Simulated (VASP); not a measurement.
# LiGa (Fd-3m) in VASP: further runs

Runs on LiGa. Level: PBEsol. Tasks: single point.

All numbers are computed with VASP 6.6.1; they aren't measurements. Logs are shortened: lines on timing, memory, paths and dates and some standing lists are left out, and cuts for length are marked.

### Step 1. The cell of the first run

It takes space group Fd-3m (No. 227, cubic). The conventional cell has a = 6.094 Å, b = 6.094 Å, c = 6.094 Å, α = 90.00°, β = 90.00°, γ = 90.00°. Li (site symmetry -43m) has 10 Ga at 2.64 to 3.05 Å and 4 Li at 2.64 Å within 3.5 Å. Ga (site symmetry -43m) has 4 Ga at 2.64 Å and 10 Li at 2.64 to 3.05 Å within 3.5 Å.

### Step 2. Single point, PBEsol (14.14 Å³/atom)

Input file INCAR:

```
  PREC = Accurate
  ENCUT = 520
  EDIFF = 1E-6
  ISMEAR = 0
  SIGMA = 0.1
  LREAL = F
  LASPH = T
  NELM = 60
  ALGO = Normal
  ISIF = 2
  LWAVE = F
  LCHARG = F
  GGA = PS
  NBANDS = 24
```

Input file KPOINTS:

```
regular mesh
0
Gamma
  12 12 12
```

Input file POSCAR:

```
LiGa
1.0
    0.0000000000      3.0467739179      3.0467739179
    3.0467739179      0.0000000000      3.0467739179
    3.0467739179      3.0467739179      0.0000000000
Li Ga
2 2
Direct
    0.0000000000      0.0000000000      0.0000000000
    0.2500000000      0.2500000000      0.2500000000
    0.5000000000      0.5000000000      0.5000000000
    0.7500000000      0.7500000000      0.7500000000
```

Potentials or basis: VASP PAW PBE potentials, release 64 (Li_sv, Ga_d).

Command:

```console
cat potpaw_PBE.64/Li_sv/POTCAR potpaw_PBE.64/Ga_d/POTCAR > POTCAR
mpirun -np 1 vasp_std > vasp.out
```

OUTCAR:

```text
PREC = Accurate
   ENCUT = 520
   EDIFF = 1E-6
   ISMEAR = 0
   LREAL = F
   LASPH = T
   NELM = 60
   ISIF = 2
   GGA = PS

 ion  position               nearest neighbor table
   1  0.000  0.000  0.000-   4 2.64   4 2.64   4 2.64   4 2.64
   2  0.250  0.250  0.250-   3 2.64   3 2.64   3 2.64   3 2.64
   3  0.500  0.500  0.500-   2 2.64   2 2.64   2 2.64   2 2.64   4 2.64   4 2.64   4 2.64   4 2.64

   4  0.750  0.750  0.750-   3 2.64   3 2.64   3 2.64   1 2.64   3 2.64   1 2.64   1 2.64   1 2.64

  LATTYP: Found a face centered cubic cell.
 ALAT       =     6.0935478358

  Lattice vectors:

 A1 = (   0.0000000000,   3.0467739179,   3.0467739179)
 A2 = (   3.0467739179,   0.0000000000,   3.0467739179)
 A3 = (   3.0467739179,   3.0467739179,   0.0000000000)

Analysis of symmetry for initial positions (statically):
=====================================================================
 Subroutine PRICEL returns:
 Original cell was already a primitive cell.

 Routine SETGRP: Setting up the symmetry group for a
 face centered cubic supercell.

 Subroutine GETGRP returns: Found 48 space group operations
 (whereof 24 operations were pure point group operations)
 out of a pool of 48 trial point group operations.

The static configuration has the point symmetry T_d .
 The point group associated with its full space group is O_h .

Analysis of symmetry for dynamics (positions and initial velocities):
=====================================================================
 Subroutine PRICEL returns:
 Original cell was already a primitive cell.

 Routine SETGRP: Setting up the symmetry group for a
 face centered cubic supercell.

 Subroutine GETGRP returns: Found 48 space group operations
 (whereof 24 operations were pure point group operations)
 out of a pool of 48 trial point group operations.

The dynamic configuration has the point symmetry T_d .
 The point group associated with its full space group is O_h .

 Subroutine INISYM returns: Found 48 space group operations
 (whereof 24 operations are pure point group operations),
 and found     1 'primitive' translations

----------------------------------------------------------------------------------------

                                     Primitive cell

[... 90 lines left out ...]
   LSORBIT =      F    spin-orbit coupling
   LASPH  =      T    aspherical Exc in radial PAW
   ENCUT  =  520.0 eV  38.22 Ry    6.18 a.u.   8.01  8.01  8.01*2*pi/ulx,y,z
   NELM   =     60;   NELMIN=  2; NELMDL= -5     # of ELM steps
   EDIFF  = 0.1E-05   stopping-criterion for ELM
   LREAL  =      F    real-space projection
   EDIFFG = 0.1E-04   stopping-criterion for IOM
   NSW    =      0    number of steps for IOM
   IBRION =     -1    ionic relax: 0-MD 1-quasi-New 2-CG
   NFREE  =      0    steps in history (QN), initial steepest desc. (CG)
   ISIF   =      2    stress and relaxation
   ISYM   =      2    0-nonsym 1-usesym 2-fastsym
   POTIM  = 0.5000    time-step for ionic-motion
   TEBEG  =    0.0;   TEEND  =   0.0 temperature during run
   PSTRESS=    0.0 pullay stress
   NELECT =      32.0000    total number of electrons
   NUPDOWN=      -1.0000    fix difference up-down
   EMIN   =  10.00;   EMAX   =-10.00  energy-range for DOS
   EFERMI =   0.00;   METHOD = LEGACY
   ISMEAR =     0;   SIGMA  =   0.10  broadening in eV -4-tet -1-fermi 0-gaus
   EFERMI_NEDOS =   21; number of points for ismear=-14 and -15
   IALGO  =     38    algorithm
   IMIX   =      4    mixing-type and parameters
     AMIX     =   0.40;   BMIX     =  1.00
     AMIX_MAG =   1.60;   BMIX_MAG =  1.00
  volume/ion in A,a.u.               =      14.14        95.43
  Fermi-wavevector in a.u.,A,eV,Ry     =   1.353967  2.558626 24.942545  1.833225
  Thomas-Fermi vector in A             =   2.481178
   LORBIT       =      0    0 simple, 1 ext, 2 COOP (PROOUT), +10 PAW based schemes
   GGA     = PS    functional components
   LHFCALC =     F    Hartree Fock is set to
   AEXX    =    0.0000 exact exchange contribution
   IVDW    =     0    specifies the selected vdW correction
   LEPSILON=     F    determine dielectric tensor
   LRPA    =     F    only Hartree local field effects (RPA)
 non-spin polarized calculation
 Gauss-broadening in eV      SIGMA  =   0.10
  energy-cutoff  :      520.00
  volume of cell :       56.57
 maximum number of plane-waves:      1546
   NGX = 17   NGY = 17   NGZ = 17

 number of electron      31.9999951 magnetization

 Free energy of the ion-electron system (eV)
  ---------------------------------------------------
  ext. energy  EPLUGINS =         0.00000000
  ---------------------------------------------------
  free energy    TOTEN  =       -11.99911173 eV

  energy without entropy =      -11.99509994  energy(sigma->0) =      -11.99710583

 E-fermi :   5.8130     XC(G=0): -10.4106

 val. band max:        5.7962705606   @ k =   0.4167   0.4167   0.0000
 cond. band min:       5.8176129885   @ k =   0.5000   0.4167   0.0000
 fundamental gap:      0.0213424279
 Fermi energy:         5.8130363818

 k-point     1 :       0.0000    0.0000    0.0000
  band No.  band energies     occupation
      1     -40.9342      2.00000
      2     -40.8699      2.00000
      3      -9.8936      2.00000
      4      -9.8936      2.00000
      5      -9.8936      2.00000
      6      -9.8686      2.00000
[... 637 lines left out ...]
     23      13.3766      0.00000
     24      16.2703      0.00000

 [... further k-points ...]

------------------------ aborting loop because EDIFF is reached ----------------------------------------

  FORCE on cell =-STRESS in cart. coord.  units (eV):
  Direction    XX          YY          ZZ          XY          YZ          ZX
  --------------------------------------------------------------------------------------
  -------------------------------------------------------------------------------------
  Total        0.5372150      0.5372150      0.5372150     -0.0000000      0.0000000     -0.0000000
  in kB       15.2162644     15.2162644     15.2162644     -0.0000000      0.0000000     -0.0000000
  external PRESSURE =      15.2162644 kB  Pullay stress =       0.0000000 kB

 VOLUME and BASIS-vectors are now :
 -----------------------------------------------------------------------------
  energy-cutoff  :      520.00
  volume of cell :       56.57
      direct lattice vectors                 reciprocal lattice vectors
     0.000000000  3.046773918  3.046773918    -0.164108008  0.164108008  0.164108008
     3.046773918  0.000000000  3.046773918     0.164108008 -0.164108008  0.164108008
     3.046773918  3.046773918  0.000000000     0.164108008  0.164108008 -0.164108008

 POSITION                                       TOTAL-FORCE (eV/Angst)
 -----------------------------------------------------------------------------------
      0.00000      0.00000      0.00000         0.000000      0.000000      0.000000
      1.52339      1.52339      1.52339        -0.000000     -0.000000     -0.000000
      3.04677      3.04677      3.04677         0.000000     -0.000000      0.000000
      4.57016      4.57016      4.57016        -0.000000     -0.000000      0.000000
 -----------------------------------------------------------------------------------
    total drift:                                0.000000     -0.000000      0.000000

  FREE ENERGIE OF THE ION-ELECTRON SYSTEM (eV)
  ---------------------------------------------------
  free  energy   TOTEN  =       -11.9991117318 eV

  energy  without entropy=      -11.9950999370  energy(sigma->0) =      -11.99710583
```

OSZICAR:

```text
N       E                     dE             d eps       ncg     rms          rms(c)
DAV:   1     0.183513500672E+03    0.18351E+03   -0.14663E+04  3512   0.220E+03
DAV:   2     0.943371371108E+01   -0.17408E+03   -0.16615E+03  3712   0.434E+02
DAV:   3    -0.108304724585E+02   -0.20264E+02   -0.20008E+02  5288   0.109E+02
DAV:   4    -0.121763790944E+02   -0.13459E+01   -0.13217E+01  5296   0.226E+01
DAV:   5    -0.122235528952E+02   -0.47174E-01   -0.47105E-01  4592   0.364E+00    0.257E+00
DAV:   6    -0.120369658167E+02    0.18659E+00   -0.38369E-01  4488   0.910E+00    0.122E+00
DAV:   7    -0.120039508856E+02    0.33015E-01   -0.46623E-02  4792   0.231E+00    0.377E-01
DAV:   8    -0.119990745112E+02    0.48764E-02   -0.98956E-03  6016   0.971E-01    0.734E-02
DAV:   9    -0.119991218189E+02   -0.47308E-04   -0.59676E-04  4096   0.147E-01    0.578E-02
DAV:  10    -0.119991107958E+02    0.11023E-04   -0.10124E-04  5912   0.638E-02    0.240E-02
DAV:  11    -0.119991109176E+02   -0.12188E-06   -0.10766E-05  4360   0.213E-02    0.447E-03
DAV:  12    -0.119991117318E+02   -0.81418E-06   -0.22782E-06  4528   0.811E-03
   1 F= -.11999112E+02 E0= -.11997106E+02  d E =-.401179E-02
```

stdout:

```text
POSCAR found type information on POSCAR LiGa
 POSCAR found :  2 types and       4 ions
 scaLAPACK will be used
 -----------------------------------------------------------------------------
|                                                                             |
|                                                                             |
|     You enforced a specific xc type in the INCAR file but a different       |
|     I HOPE YOU KNOW WHAT YOU ARE DOING!                                     |
|                                                                             |
 -----------------------------------------------------------------------------

 LDA part: xc-table for (Slater+PW92), standard interpolation
 POSCAR, INCAR and KPOINTS ok, starting setup
 FFT: planning ... GRIDC
 FFT: planning ... GRID_SOFT
 FFT: planning ... GRID
 WAVECAR not read
 entering main loop
```

It took 65 s on 1 thread of Intel Xeon Platinum 8488C (Sapphire Rapids), shared host; peak memory 0.22 GiB.

Results:

- Free energy: -11.9991 eV
- Band gap on the k mesh: zero (bands 16 and 17 overlap by 0.43 eV)

Caveat: the cutoff is under 1.25 times the usual one of these potentials, so pressure, stress and relaxed cells hold a basis-set (Pulay) error; the PAW data sets were made with another functional, which shifts forces and pressure a little.

### Step 3. Single point, PBEsol

This run uses another cell than the first one, of 14.58 Å³/atom.

Input file INCAR:

```
  PREC = Accurate
  ENCUT = 520
  EDIFF = 1E-6
  ISMEAR = 0
  SIGMA = 0.1
  LREAL = False
  LASPH = True
  NELM = 80
  ALGO = Normal
  ISIF = 2
  LWAVE = False
  LCHARG = False
  GGA = PS
  NBANDS = 24
```

KPOINTS is that of step 2.

Input file POSCAR:

```
LiGa
1.0
    0.0000000000      3.0778655951      3.0778655951
    3.0778655951      0.0000000000      3.0778655951
    3.0778655951      3.0778655951      0.0000000000
Li Ga
2 2
Direct
    0.0000000000      0.0000000000      0.0000000000
    0.2500000000      0.2500000000      0.2500000000
    0.5000000000      0.5000000000      0.5000000000
    0.7500000000      0.7500000000      0.7500000000
```

Potentials or basis: VASP PAW PBE potentials, release 64 (Li_sv, Ga_d).

Command:

```console
cat potpaw_PBE.64/Li_sv/POTCAR potpaw_PBE.64/Ga_d/POTCAR > POTCAR
mpirun -np 1 vasp_std > vasp.out
```

OUTCAR:

```text
PREC = Accurate
   ENCUT = 520
   EDIFF = 1E-6
   ISMEAR = 0
   LREAL = False
   LASPH = True
   NELM = 80
   ISIF = 2
   GGA = PS

 ion  position               nearest neighbor table
   1  0.000  0.000  0.000-   4 2.67   4 2.67   4 2.67   4 2.67
   2  0.250  0.250  0.250-   3 2.67   3 2.67   3 2.67   3 2.67
   3  0.500  0.500  0.500-   2 2.67   2 2.67   2 2.67   4 2.67   4 2.67   4 2.67   4 2.67   2 2.67

   4  0.750  0.750  0.750-   3 2.67   3 2.67   3 2.67   1 2.67   1 2.67   1 2.67   3 2.67   1 2.67
[... 850 lines left out ...]
  Direction    XX          YY          ZZ          XY          YZ          ZX
  --------------------------------------------------------------------------------------
  -------------------------------------------------------------------------------------
  Total        0.0055312      0.0055312      0.0055312     -0.0000000      0.0000000      0.0000000
  in kB        0.1519662      0.1519662      0.1519662     -0.0000000      0.0000000      0.0000000
  external PRESSURE =       0.1519662 kB  Pullay stress =       0.0000000 kB

 VOLUME and BASIS-vectors are now :
 -----------------------------------------------------------------------------
  energy-cutoff  :      520.00
  volume of cell :       58.31
      direct lattice vectors                 reciprocal lattice vectors
     0.000000000  3.077865595  3.077865595    -0.162450239  0.162450239  0.162450239
     3.077865595  0.000000000  3.077865595     0.162450239 -0.162450239  0.162450239
     3.077865595  3.077865595  0.000000000     0.162450239  0.162450239 -0.162450239

 POSITION                                       TOTAL-FORCE (eV/Angst)
 -----------------------------------------------------------------------------------
      0.00000      0.00000      0.00000         0.000000     -0.000000      0.000000
      1.53893      1.53893      1.53893         0.000000     -0.000000      0.000000
      3.07787      3.07787      3.07787        -0.000000     -0.000000     -0.000000
      4.61680      4.61680      4.61680         0.000000      0.000000      0.000000
 -----------------------------------------------------------------------------------
    total drift:                               -0.000000     -0.000000      0.000000

  FREE ENERGIE OF THE ION-ELECTRON SYSTEM (eV)
  ---------------------------------------------------
  free  energy   TOTEN  =       -12.0083379936 eV

  energy  without entropy=      -12.0042169875  energy(sigma->0) =      -12.00627749
```

stdout:

```text
POSCAR found type information on POSCAR LiGa
 POSCAR found :  2 types and       4 ions
 scaLAPACK will be used
 -----------------------------------------------------------------------------
|                                                                             |
|                                                                             |
|     You enforced a specific xc type in the INCAR file but a different       |
|     I HOPE YOU KNOW WHAT YOU ARE DOING!                                     |
|                                                                             |
 -----------------------------------------------------------------------------

 LDA part: xc-table for (Slater+PW92), standard interpolation
 POSCAR, INCAR and KPOINTS ok, starting setup
 FFT: planning ... GRIDC
 FFT: planning ... GRID_SOFT
 FFT: planning ... GRID
 WAVECAR not read
 entering main loop
```

Wall time 62 s (1 thread of Intel Xeon Platinum 8488C (Sapphire Rapids), shared host); peak memory 0.22 GiB.

Results:

```yaml
Free_energy: -12.0083 eV
Band_gap_on_the_k_mesh: zero (bands 16 and 17 overlap by 0.50 eV)
```

Caveat: the cutoff is under 1.25 times the usual one of these potentials, so pressure, stress and relaxed cells hold a basis-set (Pulay) error; the PAW data sets were made with another functional, which shifts forces and pressure a little.

(Part 1 of 2 ends here.)

The gap in the log of VASP goes by the Fermi energy; the results here count the filled bands.